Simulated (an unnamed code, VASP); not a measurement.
# Cross-check of SiO2 (Stishovite) between VASP and the unnamed code, part 2 of 2

One calculation is typed for both programs; each brings its own data sets. How far apart do they land? The cell is taken from a series of runs on this material, whose earlier steps may have relaxed, scaled, displaced or heated it; both programs get it as it stands.

VASP 6.6.1 and the unnamed code, in part a development build.

So far. Step 2 (VASP: single point, PBE0): The run ends at a pressure of -0.63 GPa, with forces up to 0.13 eV/Å.

## 3. The unnamed code: single point, PBE0

Level of this step: the unnamed code beside VASP: Kohn-Sham DFT, plane waves, PBE0 (unnamed code).

The unnamed code runs on its PAW soft_1 files.

The same cell, functional and mesh now go to the unnamed code, which takes its cutoff from its data sets.

input.yaml reads:

```yaml
crystal:
  lattice:
    - [4.1773, 0.0, 0.0]
    - [0.0, 4.1773, 0.0]
    - [0.0, 0.0, 2.6652]
  atoms:
    - { symbol: Si, position: [0.5, 0.5, 0.5] }
    - { symbol: Si, position: [0.0, 0.0, 0.0] }
    - { symbol: O, position: [0.8054940738, 0.1945059262, 0.5] }
    - { symbol: O, position: [0.6945059262, 0.6945059262, 0.0] }
    - { symbol: O, position: [0.1945059262, 0.8054940738, 0.5] }
    - { symbol: O, position: [0.3054940738, 0.3054940738, 0.0] }
kpoints:
  mp_grid: { grid: [4, 4, 5] }
scf:
  occupations: { method: fixed }
hamiltonian:
  xc: pbe0
  pseudopotentials: { kind: paw, paw: { folder: soft_1 } }
output:
  efg: { quadrupole_moments_barn: { O: -0.02558 } }
```

On the command line:

```
$ dft run input.yaml --threads 4 --pin off --max-ram 8192MiB --backend cpu --events-out ev --progress --plain --runs-dir out
```

Numbers of over 12 decimals in the logs are rounded to 6 here.

The program printed:

```text
Engine: dft (development build), aarch64-unknown-linux-gnu
Pseudopotentials: kind: paw
Pseudopotential: Si, paw, valence charge 4, recommended cutoff 420 eV (normal), soft_1/Si.paw
Pseudopotential: O, paw, valence charge 6, recommended cutoff 420 eV (normal), soft_1/O.paw
Functional definition: PBE0
  parameter a = 0.25
  parameter kappa = 0.804
  parameter beta = 0.066725
  exchange = (1 - a)*pbe_x(kappa = kappa, mu = beta*pi^2/3) + a*exact_x
  correlation = pbe_c(beta = beta)
davidson cushion auto → on  (no smearing: the cushion is to keep the highest requested band from converging to the state above it; pin scf.eigensolver.cushion to override)
Crystal: 6 atoms, lattice volume = 46.507 Å³
Basis set: ecut = 420 eV, 913 PW (Γ)
Bands: 22, of which v1, the nominal top of the filled ones, is band 16 counted from 1 (15 counted from 0)
Symmetry: 16 space group operations
Space group: P42/mnm (ITA 136), of the structure as read, at distance tolerance 3.6e-5 Å
k-points: 18 of 80
Non-local potential: Si, projectors of the file, l = 0: 2, l = 1: 2, l = 2: 1
Non-local potential: O, projectors of the file, l = 0: 2, l = 1: 2, l = 2: 1
PAW form: soft (Blöchl's): semilocal exchange-correlation on the pseudo side does not see the compensation charge
PAW frozen core: Si, regenerated for the run's functional, and the local potential with it (the file was generated under x = pbe(κ = 0.804, μ = 0.219515), c = pbe(β = 0.066725))
PAW frozen core: O, regenerated for the run's functional, and the local potential with it (the file was generated under x = pbe(κ = 0.804, μ = 0.219515), c = pbe(β = 0.066725))
PAW one-centre angular grid: Si, 110 points (default); XC on 64 Gauss nodes
PAW one-centre angular grid: O, 110 points (default); XC on 64 Gauss nodes
Initial density: superposition of atomic densities (chi_scale 0.1, normalization cell, long waves kept (reshape's long-wave potential 0.00 eV rms))
Initial wavefunctions: pseudopotential atomic-orbital guess
Functional: x = pbe(κ = 0.804, μ = 0.219515), c = pbe(β = 0.066725), warm-up for x = 0.75 pbe(κ = 0.804, μ = 0.219515) + 0.25 exact, c = pbe(β = 0.066725)
iter 1 solved again at ethr=2.60e-2 eV; its pass at ethr=1.00e-1 eV (dr2=8.33e0 eV) is discarded
SCF iter   1: F=—  HF=-3549.236773 eV  |F-HF|=—  |Δ(HF+E_count)|=         —  Δρ=1.49e-1  dr2=8.30e0  ethr=2.60e-2  ⟨swp⟩=2.5  Hψ=2314  notcnv=0
preconditioner: auto → none  [insulator: Δε(μ)=6.762 eV  Ē_g=19.726 eV  n_scr=10 (ndim 8)  ℏωp=30.8 eV  f_vac=0.000]
iter 2 solved again at ethr=2.09e-3 eV; its pass at ethr=2.59e-2 eV (dr2=6.69e-1 eV) is discarded
SCF iter   2: F=—  HF=-3547.093656 eV  |F-HF|=—  |Δ(HF+E_count)|=    2.14e0  Δρ=6.36e-2  dr2=6.75e-1  ethr=2.09e-3  ⟨swp⟩=2.9  Hψ=2006  notcnv=0  defer=1
SCF iter   3: F=—  HF=-3546.961797 eV  |F-HF|=—  |Δ(HF+E_count)|=   1.32e-1  Δρ=2.36e-2  dr2=8.54e-2  ethr=2.09e-3  ⟨swp⟩=2.8  Hψ=919  notcnv=0
SCF iter   4: F=—  HF=-3546.999631 eV  |F-HF|=—  |Δ(HF+E_count)|=   3.78e-2  Δρ=3.42e-3  dr2=4.83e-3  ethr=2.67e-4  ⟨swp⟩=3.1  Hψ=1004  notcnv=0
SCF iter   5: F=-3546.998612 eV  HF=-3546.998630 eV  |F-HF|=1.87e-5  |Δ(HF+E_count)|=   1.00e-3  Δρ=3.94e-4  dr2=4.52e-5  ethr=1.51e-5  ⟨swp⟩=3.4  Hψ=1078  notcnv=0  defer=2
SCF 1 stopped early in 5 iterations: F = -3546.998612 eV  dr2 = 4.52e-5
  greatest PAW one-centre occupation: 0.859 electrons in one spin orbital (limit 2), on the O atom at site 4 (counted from 0), in its partial waves of l = 0
Initial density: handed on by an earlier stage of this run
Initial wavefunctions: those handed on with the density
Functional: x = 0.75 pbe(κ = 0.804, μ = 0.219515) + 0.25 exact, c = pbe(β = 0.066725)
Frozen-core exchange: fock
iter 1 solved again at ethr=5.61e-5 eV; its pass at ethr=1.00e-1 eV (dr2=1.79e-2 eV) is discarded
SCF iter   1: F=—  HF=-3548.557796 eV  |F-HF|=—  |Δ(HF+E_count)|=         —  Δρ=8.96e-3  dr2=2.22e-2  ethr=5.61e-5  ⟨swp⟩=5.0  Hψ=2399  notcnv=0
preconditioner: auto → none  [insulator: Δε(μ)=8.540 eV  Ē_g=22.377 eV  n_scr=10 (ndim 8)  ℏωp=30.8 eV  f_vac=0.000]
SCF iter   2: F=—  HF=-3548.548359 eV  |F-HF|=—  |Δ(HF+E_count)|=   9.44e-3  Δρ=4.66e-3  dr2=3.30e-3  ethr=5.61e-5  ⟨swp⟩=3.0  Hψ=992  notcnv=0
[...]
SCF 2 stopped early in 4 iterations: F = -3548.546819 eV  dr2 = 8.00e-6
  greatest PAW one-centre occupation: 0.862 electrons in one spin orbital (limit 2), on the O atom at site 4 (counted from 0), in its partial waves of l = 0
hybrid outer 1: dexx = +1.075e-2 eV
Frozen-core exchange: fock
[...]
preconditioner: auto → none  [insulator: Δε(μ)=8.511 eV  Ē_g=22.353 eV  n_scr=10 (ndim 8)  ℏωp=30.8 eV  f_vac=0.000]
SCF iter   2: F=—  HF=-3548.558758 eV  |F-HF|=—  |Δ(HF+E_count)|=   8.96e-5  Δρ=5.26e-4  dr2=3.53e-5  ethr=9.68e-7  ⟨swp⟩=3.0  Hψ=994  notcnv=0
SCF iter   3: F=—  HF=-3548.558753 eV  |F-HF|=—  |Δ(HF+E_count)|=   5.47e-6  Δρ=1.66e-4  dr2=4.92e-6  ethr=1.10e-7  ⟨swp⟩=3.0  Hψ=1061  notcnv=0
iter 4 solved again at ethr=1.38e-10 eV; its pass at ethr=1.54e-8 eV (dr2=4.41e-8 eV) is discarded
SCF iter   4: F=-3548.558752 eV  HF=-3548.558752 eV  |F-HF|=6.72e-9  |Δ(HF+E_count)|=   4.82e-7  Δρ=1.26e-5  dr2=3.76e-8  ethr=1.38e-10  ⟨swp⟩=4.7  Hψ=2286  notcnv=0
eigensolver tolerance schedule: the retry pair's looser diagonalisation over-reported the residual by 0.17 of it (diagonalisation noise at 0.18 of the residual, at the tolerance the schedule requests for it); recorded, not acted on — ethr = c·dr2/N_el stays at c = 1.0e-1
SCF 3 converged in 4 iterations: F = -3548.558752 eV  dr2 = 3.76e-8
  greatest PAW one-centre occupation: 0.863 electrons in one spin orbital (limit 2), on the O atom at site 5 (counted from 0), in its partial waves of l = 0
hybrid outer 2: dexx = +1.404e-4 eV
Frozen-core exchange: fock
SCF iter   1: F=—  HF=-3548.558913 eV  |F-HF|=—  |Δ(HF+E_count)|=         —  Δρ=1.41e-4  dr2=8.17e-6  ethr=8.78e-8  ⟨swp⟩=4.4  Hψ=1270  notcnv=0
preconditioner: auto → none  [insulator: Δε(μ)=8.510 eV  Ē_g=22.350 eV  n_scr=10 (ndim 8)  ℏωp=30.8 eV  f_vac=0.000]
iter 2 solved again at ethr=1.71e-9 eV; its pass at ethr=2.55e-8 eV (dr2=5.48e-7 eV) is discarded
SCF iter   2: F=—  HF=-3548.558911 eV  |F-HF|=—  |Δ(HF+E_count)|=   2.48e-6  Δρ=6.45e-5  dr2=5.43e-7  ethr=1.71e-9  ⟨swp⟩=3.2  Hψ=2042  notcnv=0
SCF iter   3: F=-3548.558910 eV  HF=-3548.558910 eV  |F-HF|=2.25e-9  |Δ(HF+E_count)|=   9.63e-8  Δρ=2.58e-5  dr2=9.81e-8  ethr=1.70e-9  ⟨swp⟩=2.0  Hψ=882  notcnv=0
SCF 4 converged in 3 iterations: F = -3548.558910 eV  dr2 = 9.81e-8
hybrid outer 3: dexx = +2.377e-6 eV, Δε = 1.45e-3 eV (about 2.17e-4 eV left of the loop's levels)
Frozen-core exchange: fock
SCF iter   1: F=—  HF=-3548.558913 eV  |F-HF|=—  |Δ(HF+E_count)|=         —  Δρ=3.61e-5  dr2=3.68e-7  ethr=3.12e-9  ⟨swp⟩=5.1  Hψ=1149  notcnv=0
preconditioner: auto → none  [insulator: Δε(μ)=8.509 eV  Ē_g=22.349 eV  n_scr=10 (ndim 8)  ℏωp=30.8 eV  f_vac=0.000]
SCF iter   2: F=-3548.558913 eV  HF=-3548.558913 eV  |F-HF|=5.70e-9  |Δ(HF+E_count)|=   6.75e-8  Δρ=2.07e-5  dr2=5.52e-8  ethr=1.15e-9  ⟨swp⟩=2.7  Hψ=912  notcnv=0
SCF 5 converged in 2 iterations: F = -3548.558913 eV  dr2 = 5.52e-8
hybrid outer 4: dexx = +4.695e-8 eV, Δε = 2.44e-4 eV (about 4.71e-5 eV left of the loop's levels)
hybrid SCF converged: 4 outer / 13 inner (+5 warm-up), |dexx| = 4.70e-8 eV, tail = 7.68e-9 eV
Stability not checked: this state was not tested for a lower state beside it, because the functional holds exact exchange (a hybrid, or Hartree-Fock), whose exchange loop this test does not read (fock_operator; see scf.lower_state_search)
Free energy (F): -3548.558913 eV
Frozen-core exchange: fock
Harris-Foulkes:  -3548.558913 eV  (|F-HF|=5.70e-9)
Internal energy: -3548.558913 eV  (E = F + TS)
E sigma→0 (E₀):  -3548.558913 eV
Fermi energy:    8.789944 eV
--- Per-component energies (eV) ---
  E_band       = -7.118012
  E_kinetic    = 792.488798
  E_local      = -1201.216460  (includes V_loc(G=0)·N_el)
  E_nonlocal   = 244.336247
  E_hartree    = 442.411126
  E_xc         = -313.805781
  E_vxc        = -364.083780  (∫ρ·V_xc dr)
  E_exx        = -106.165068  (= α·E_x^exact, valence–valence)
  E_paw        = -1665.831027  (= ΣΔE_a)
  E_vpaw       = -151.139351  (= ΣTr[D̂ρ^β])
  E_aug_tail   = 0.003145  (compensation charges beyond the density's cutoff)
  E_ewald      = -1740.550805
  E_core_change = -0.229088  (= ΣΔE_core)
  E_smearing   = -0.000000  (= −TS)
  E_closure    = 0.000000  (closes the sum)
  Σ components = -3548.558913   (vs F -3548.558913, Δ=4.55e-13)
--- PAW observables at the nuclei: V_zz in 10²¹ V/m², potentials from the cell's mean, atoms counted from 1 ---
  atom   1  Si V_zz =    +1.827935   η = 0.6192   by run symmetry: allowed
            electrostatic potential = -1360.109412 V   contact ρ = 12858.244410 e/Å³
  atom   2  Si V_zz =    +1.827935   η = 0.6192   by run symmetry: allowed
            electrostatic potential = -1360.109412 V   contact ρ = 12858.244410 e/Å³
  atom   3  O  V_zz =   -11.596655   η = 0.1702   by run symmetry: allowed   C_q = +7.1728 MHz
            electrostatic potential = -626.156954 V   contact ρ = 2156.902180 e/Å³
  atom   4  O  V_zz =   -11.596655   η = 0.1702   by run symmetry: allowed   C_q = +7.1728 MHz
            electrostatic potential = -626.156954 V   contact ρ = 2156.902180 e/Å³
  atom   5  O  V_zz =   -11.596655   η = 0.1702   by run symmetry: allowed   C_q = +7.1728 MHz
            electrostatic potential = -626.156954 V   contact ρ = 2156.902180 e/Å³
  atom   6  O  V_zz =   -11.596655   η = 0.1702   by run symmetry: allowed   C_q = +7.1728 MHz
            electrostatic potential = -626.156954 V   contact ρ = 2156.902180 e/Å³
--- Band table (eV; the first three rows and the last of 18) ---
  k-point 0: bands = [... 12 lower, 6.3981, 7.9534, 7.9534, 8.7899, 17.2989, 18.3425]
  k-point 1: bands = [... 12 lower, 4.8548, 7.5137, 7.5137, 8.2507, 18.8622, 20.9349]
  k-point 2: bands = [... 12 lower, 4.4179, 6.3132, 6.3132, 6.5967, 20.1869, 22.0171]
  k-point 17: bands = [... 12 lower, 7.0299, 7.0299, 7.0447, 7.0447, 19.1469, 19.1469]
  guard bands above this table: 4 of the run's 22 bands. The solve was not asked for them (output.publish_guard_bands: true or output.eigenvalues: true publishes all)
fft plans: ranked — 2 lengths (probe disabled); 10 noted on the structural route
```

It took 6.9 s on 4 threads of Arm Neoverse V2, shared host; peak memory 0.7 GiB.

The column dr2 measures how far the density is from self-consistency, as an energy; F and HF (Harris–Foulkes) agree once it is small.

## 4. Comparison

Known differences besides the potentials themselves: exact exchange at q = 0 is treated differently, which shows on coarse meshes; VASP keeps PBE cores, the unnamed code makes them for the functional; fixed occupations in the unnamed code, narrow Gaussian smearing in VASP; the cutoff is 420 eV in the unnamed code and 520 eV in VASP; VASP takes a coarser grid for exact exchange (PRECFOCK = Fast). Total energies have different zeros and are not compared.

Both answers:

| quantity | unnamed code | VASP | difference |
| --- | --- | --- | --- |
| gap on the k mesh (eV) | 8.509 | 8.503 | +0.006 |

A gap on the mesh is an upper bound, since the band edges may lie between its points.

## 5. What came out

```yaml
difference_in_gap_on_the_k_mesh_single_point_pbe0: 0.0061 eV
```

**Reading.** The difference in gap on the k mesh is 0.0061 eV (single point, PBE0), within the 0.08 eV picked in this series as the mark of a large difference. How closely two codes agree says nothing of how well the functional describes the real material.

[Lines on the potential files, build, host, timing and source positions are cut from VASP's logs without a mark.]

[Logs are printed without paths, hosts, clocks, repeated set-up lines and the standing remarks that a program may print on its own settings, such as how far it seeks lower states.]

[Hosts, paths, dates, database ids (printed as entryN), source tags and the programs' standing remarks are cut or masked in the printed files.]

[VASP runs that did not converge can be left out without a line of their own.]
